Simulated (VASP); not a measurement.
Input of a VASP 6.6.1 run:

The input INCAR:

```
PREC     = Accurate       # precision mode
ENCUT    = 520            # plane-wave cutoff, eV
EDIFF    = 1E-6           # SCF threshold, eV
ISMEAR   = -1             # smearing method
SIGMA    = 0.05           # smearing width, eV
LREAL    = Auto         
LASPH    = True           # aspherical terms in the spheres
NELM     = 100            # most SCF steps
ALGO     = Normal         # electronic algorithm
ISIF     = 2              # what is computed and relaxed
LWAVE    = False          # write WAVECAR
LCHARG   = False          # write CHGCAR
GGA      = PE             # functional
NBANDS   = 52             # bands
NELECT   = 70.0
```

Contents of KPOINTS:

```
Automatic mesh
0
Gamma
  2 2 2
```

Contents of POSCAR:

```
NaMg4H8O8
1.0
   -5.5153700000      0.0000000000      0.0000000000
    0.0000000000     -6.3404680000      0.0000000000
   -0.4219570000      0.0000000000      4.8720830000
Mg H O Na
4 8 8 1
Direct
    0.0136940042      0.4635576819     -0.0099411467
    0.4991519407      0.2318400300      0.0483993992
    0.0001678759      0.9893607959      0.0329322537
    0.4841070985      0.7372807619      0.0162674127
    0.2097694715      0.1913205007      0.6083393407
    0.8644200278      0.2592443792      0.4338335052
    0.6596532468      1.0544915030      0.6386143079
    0.3140277356      0.9567602782      0.4455777536
    0.2813693189      0.7024477560      0.6137389141
    0.7231190589      0.5925867880      0.2871545475
    0.6104605769      0.4170822555      0.6175746477
    0.2703300639      0.4530957741      0.4337691493
    0.1914968274      0.2190439700      0.8038372057
    0.8236498523      0.2337685218      0.2474300279
    0.6774683650      0.9955686353      0.8194745815
    0.3054237063      0.9776987029      0.2504625015
    0.1980714349      0.7241444154      0.7953322711
    0.8069480454      0.7033148482      0.1760694351
    0.6719438596      0.4729271983      0.7832334721
    0.3163487295      0.4816217221      0.2415436249
    0.8823339601      0.7576135817      0.5797775954
```

Potentials or basis: VASP PAW PBE potentials, release 64 (Mg, H, O, Na_pv).

Run with:

```console
$ cat potpaw_PBE.64/Mg/POTCAR potpaw_PBE.64/H/POTCAR potpaw_PBE.64/O/POTCAR potpaw_PBE.64/Na_pv/POTCAR > POTCAR
$ mpirun -np 1 vasp_std > vasp.out
```

(1) Estimate the band gap on the k mesh.

(2) Predict the largest force.

Answers

(1) 4.12 eV, direct.

(2) 0.149 eV/Å.

Caveat: the k mesh is coarse (spacing up to 0.64 Å⁻¹), so the values aren't converged; the cell carries a net charge on a neutralising background, which shifts energy and pressure; the cell is charged against a uniform background, so pressure and absolute levels hang on convention.

Run time: the PBE single point behind this (21 atoms in its input) took 1.7 min on one MPI rank of Intel Xeon Platinum 8259CL (Skylake/Cascade Lake). The host was shared with other jobs.
